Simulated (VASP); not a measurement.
**CdF2: NMR shieldings**

Wanted: the shieldings and field gradients at the nuclei of CdF2. The cell is of the fluorite type, one of the forms listed for this formula. The start is a cell from a database of measured crystal structures.

Program: VASP 6.6.1. Level of theory: PBE; plane waves and PAW (Cd, F), in the first sound run; inputs show where later runs differ. Results are calculated unless marked as measured.

**1. Starting point**

Symmetry: Fm-3m, No. 225, cubic system. The conventional cell has a = 5.388 Å, b = 5.388 Å, c = 5.388 Å, α = 90.00°, β = 90.00°, γ = 90.00°. Nearest to Cd lie 8 F at 2.33 Å. Nearest to F lie 4 Cd at 2.33 Å. Farther neighbours and most contacts between anions are not listed.

Structure file:

```xyz
3
Lattice="0.0000 2.6940 2.6940 2.6940 0.0000 2.6940 2.6940 2.6940 0.0000" Properties=species:S:1:pos:R:3 pbc="T T T"
Cd    0.0000    0.0000    0.0000
F     4.0410    4.0410    4.0410
F     1.3470    1.3470    1.3470
```

**2. Ground state**

Linear response needs an insulator, so the gap is checked first.

Input file INCAR:

```
SYSTEM = CdF2
PREC = Accurate
ENCUT = 520
EDIFF = 1E-07
NELM = 100
ISMEAR = 0
SIGMA = 0.01
LREAL = .FALSE.
ALGO = Normal
GGA = PE
NBANDS = 19
LORBIT = 11
LWAVE = .FALSE.
LCHARG = .FALSE.
KPAR = 4
```

Input file POSCAR:

```
CdF2
1.0
    0.0000000000      2.6940000000      2.6940000000
    2.6940000000      0.0000000000      2.6940000000
    2.6940000000      2.6940000000      0.0000000000
Cd F
1 2
Direct
    0.0000000000      0.0000000000      0.0000000000
    0.7500000000      0.7500000000      0.7500000000
    0.2500000000      0.2500000000      0.2500000000
```

Input file KPOINTS:

```
Automatic mesh
0
Gamma
6 6 6
0 0 0
```

Potentials, in the order of the species: Cd and F (PBE family, release 64).

On the command line:

```sh
mpirun -np 4 vasp_std
```

What it wrote:

```text
[banner, memory and clock lines left out]
running    4 mpi-ranks, on    1 nodes
 distrk:  each k-point on    1 cores,    4 groups
 distr:  one band on    1 cores,    1 groups

 POSCAR found type information on POSCAR CdF
 POSCAR found :  2 types and       3 ions
 LDA part: xc-table for (Slater+PW92), standard interpolation
 POSCAR, INCAR and KPOINTS ok, starting setup
 FFT: planning ... GRIDC
 FFT: planning ... GRID_SOFT
 FFT: planning ... GRID
 WAVECAR not read
 entering main loop
       N       E                     dE             d eps       ncg     rms          rms(c)
DAV:   1     0.195743065383E+03    0.19574E+03   -0.15895E+04   632   0.140E+03
DAV:   2    -0.399254725098E+01   -0.19974E+03   -0.19243E+03   652   0.353E+02
DAV:   3    -0.125250156138E+02   -0.85325E+01   -0.85060E+01   679   0.799E+01
DAV:   4    -0.125662418911E+02   -0.41226E-01   -0.41223E-01   653   0.562E+00
DAV:   5    -0.125663878108E+02   -0.14592E-03   -0.14592E-03   674   0.306E-01    0.103E+01
DAV:   6    -0.108299913056E+02    0.17364E+01   -0.43308E+00   759   0.388E+01    0.740E+00
DAV:   7    -0.108741300128E+02   -0.44139E-01   -0.87670E-01   620   0.881E+00    0.427E+00
DAV:   8    -0.108674079132E+02    0.67221E-02   -0.13984E-01   611   0.363E+00    0.700E-01
DAV:   9    -0.108587188989E+02    0.86890E-02   -0.35258E-02   723   0.235E+00    0.872E-02
DAV:  10    -0.108592929546E+02   -0.57406E-03   -0.29868E-03   623   0.622E-01    0.119E-01
DAV:  11    -0.108593843382E+02   -0.91384E-04   -0.12962E-04   659   0.125E-01    0.381E-02
DAV:  12    -0.108594079449E+02   -0.23607E-04   -0.43594E-05   614   0.597E-02    0.184E-02
DAV:  13    -0.108594098999E+02   -0.19550E-05   -0.69460E-06   626   0.219E-02    0.329E-03
DAV:  14    -0.108594096641E+02    0.23575E-06   -0.56901E-07   648   0.997E-03    0.862E-04
DAV:  15    -0.108594096962E+02   -0.32059E-07   -0.66978E-08   503   0.251E-03
   1 F= -.10859410E+02 E0= -.10859410E+02  d E =-.688228E-24
```

Wall time 5.2 s (4 MPI ranks of AMD EPYC 7R43, shared host); peak memory 0.49 GiB.

Lines that name or quote the potential files are left out of all logs, and their timing lines are given in words.

Parts of OUTCAR (step 2):

```text
ion  position               nearest neighbor table
   1  0.000  0.000  0.000-   2 2.33   2 2.33   2 2.33   2 2.33   3 2.33   3 2.33   3 2.33   3 2.33

  LATTYP: Found a face centered cubic cell.
 ALAT       =     5.3880000000

 Subroutine GETGRP returns: Found 48 space group operations
 (whereof 48 operations were pure point group operations)

The static configuration has the point symmetry O_h .

 Found     16 irreducible k-points:

   k-points           NKPTS =     16   k-points in BZ     NKDIM =     16   number of bands    NBANDS=     19

   dimension x,y,z NGX =    28 NGY =   28 NGZ =   28
   dimension x,y,z NGXF=    56 NGYF=   56 NGZF=   56

   ENCUT  =  520.0 eV  38.22 Ry    6.18 a.u.   7.08  7.08  7.08*2*pi/ulx,y,z

   NELECT =      26.0000    total number of electrons

 k-points in reciprocal lattice and weights: Automatic mesh
   0.00000000  0.00000000  0.00000000       0.005
   0.16666667  0.00000000  0.00000000       0.037
   0.33333333  0.00000000  0.00000000       0.037
   0.50000000  0.00000000  0.00000000       0.019
   0.16666667  0.16666667  0.00000000       0.028
   0.33333333  0.16666667  0.00000000       0.111
   0.50000000  0.16666667  0.00000000       0.111
  -0.33333333  0.16666667  0.00000000       0.111
  -0.16666667  0.16666667  0.00000000       0.056
[...]
-0.33333333  0.33333333  0.16666667       0.111
  -0.33333333  0.50000000  0.16666667       0.056

 average (electrostatic) potential at core
       1 -39.0147       2 -77.8942       3 -77.8942

 E-fermi :  -1.2619

 k-point     1 :       0.0000    0.0000    0.0000
  band No.  band energies     occupation
    ...
      9      -2.2821      2.00000
     10      -2.2821      2.00000
     11      -1.8104      2.00000
     12      -1.8103      2.00000
     13      -1.8103      2.00000
     14       1.7565      0.00000
     15      11.3922      0.00000
     16      11.3922      0.00000
     17      11.3922      0.00000
     18      16.3278      0.00000
    ...

 k-point     2 :       0.1667    0.0000    0.0000
  band No.  band energies     occupation
    ...
      9      -2.4671      2.00000
     10      -2.4671      2.00000
     11      -2.0469      2.00000
     12      -1.7883      2.00000
     13      -1.7883      2.00000
     14       2.7251      0.00000
     15      10.2869      0.00000
     16      11.7893      0.00000
     17      11.7893      0.00000
     18      17.8250      0.00000
    ...

 k-point     3 :       0.3333    0.0000    0.0000
  band No.  band energies     occupation
    ...
      9      -2.9080      2.00000
     10      -2.8962      2.00000
     11      -2.8962      2.00000
     12      -1.7349      2.00000
     13      -1.7349      2.00000
     14       4.6053      0.00000
     15       8.7859      0.00000
     16      12.6767      0.00000
     17      12.6767      0.00000
     18      17.1719      0.00000
    ...

  Total        1.5113121      1.5113121      1.5113121     -0.0000000      0.0000000      0.0000000
  in kB       61.9215715     61.9215715     61.9215715     -0.0000000      0.0000000      0.0000000
  external PRESSURE =      61.9215715 kB  Pullay stress =       0.0000000 kB

  energy-cutoff  :      520.00
  volume of cell :       39.10
      direct lattice vectors                 reciprocal lattice vectors
     0.000000000  2.694000000  2.694000000    -0.185597624  0.185597624  0.185597624
     2.694000000  0.000000000  2.694000000     0.185597624 -0.185597624  0.185597624
     2.694000000  2.694000000  0.000000000     0.185597624  0.185597624 -0.185597624

 POSITION                                       TOTAL-FORCE (eV/Angst)
 -----------------------------------------------------------------------------------
      0.00000      0.00000      0.00000        -0.000000      0.000000     -0.000000
      4.04100      4.04100      4.04100         0.000000      0.000000      0.000000
      1.34700      1.34700      1.34700        -0.000000     -0.000000     -0.000000
 -----------------------------------------------------------------------------------
    total drift:                                0.000000      0.000000      0.000000

  FREE ENERGIE OF THE ION-ELECTRON SYSTEM (eV)
  ---------------------------------------------------
  free  energy   TOTEN  =       -10.8594096962 eV

  energy  without entropy=      -10.8594096962  energy(sigma->0) =      -10.85940970

 total charge
# of ion       s       p       d       tot
------------------------------------------
    1        0.231   0.196   9.691  10.119
    2        1.740   4.344   0.000   6.083
    3        1.740   4.344   0.000   6.083
--------------------------------------------------
tot          3.711   8.883   9.691  22.285

[... 3 further parts left out ...]
```

The gap is read on the k-mesh alone, so it is an upper bound where the band edges lie off the mesh.

This step gave:

```
free energy (TOTEN)            : -10.86 eV
Fermi energy                   : -1.262 eV
pressure                       : 6.192 GPa
gap on the k-mesh              : 3.087 eV
least direct gap on the k-mesh : 3.567 eV
```

The cell has a gap of 3.09 eV on this mesh and a pressure of +6.2 GPa, which holds the misfit of the given cell and coordinates with this functional, and any error of cutoff, mesh and data sets. Spin-orbit coupling is left out, which can shift or reorder these edges.

(Continued in part 2 of 4.)

[Lines on the potential files, build, host, timing and source positions are cut from VASP's logs without a mark.]

[Logs are printed without paths, hosts, clocks, repeated set-up lines and the standing remarks that a program may print on its own settings, such as how far it seeks lower states.]

[Hosts, paths, dates, database ids (printed as entryN), source tags and the programs' standing remarks are cut or masked in the printed files.]
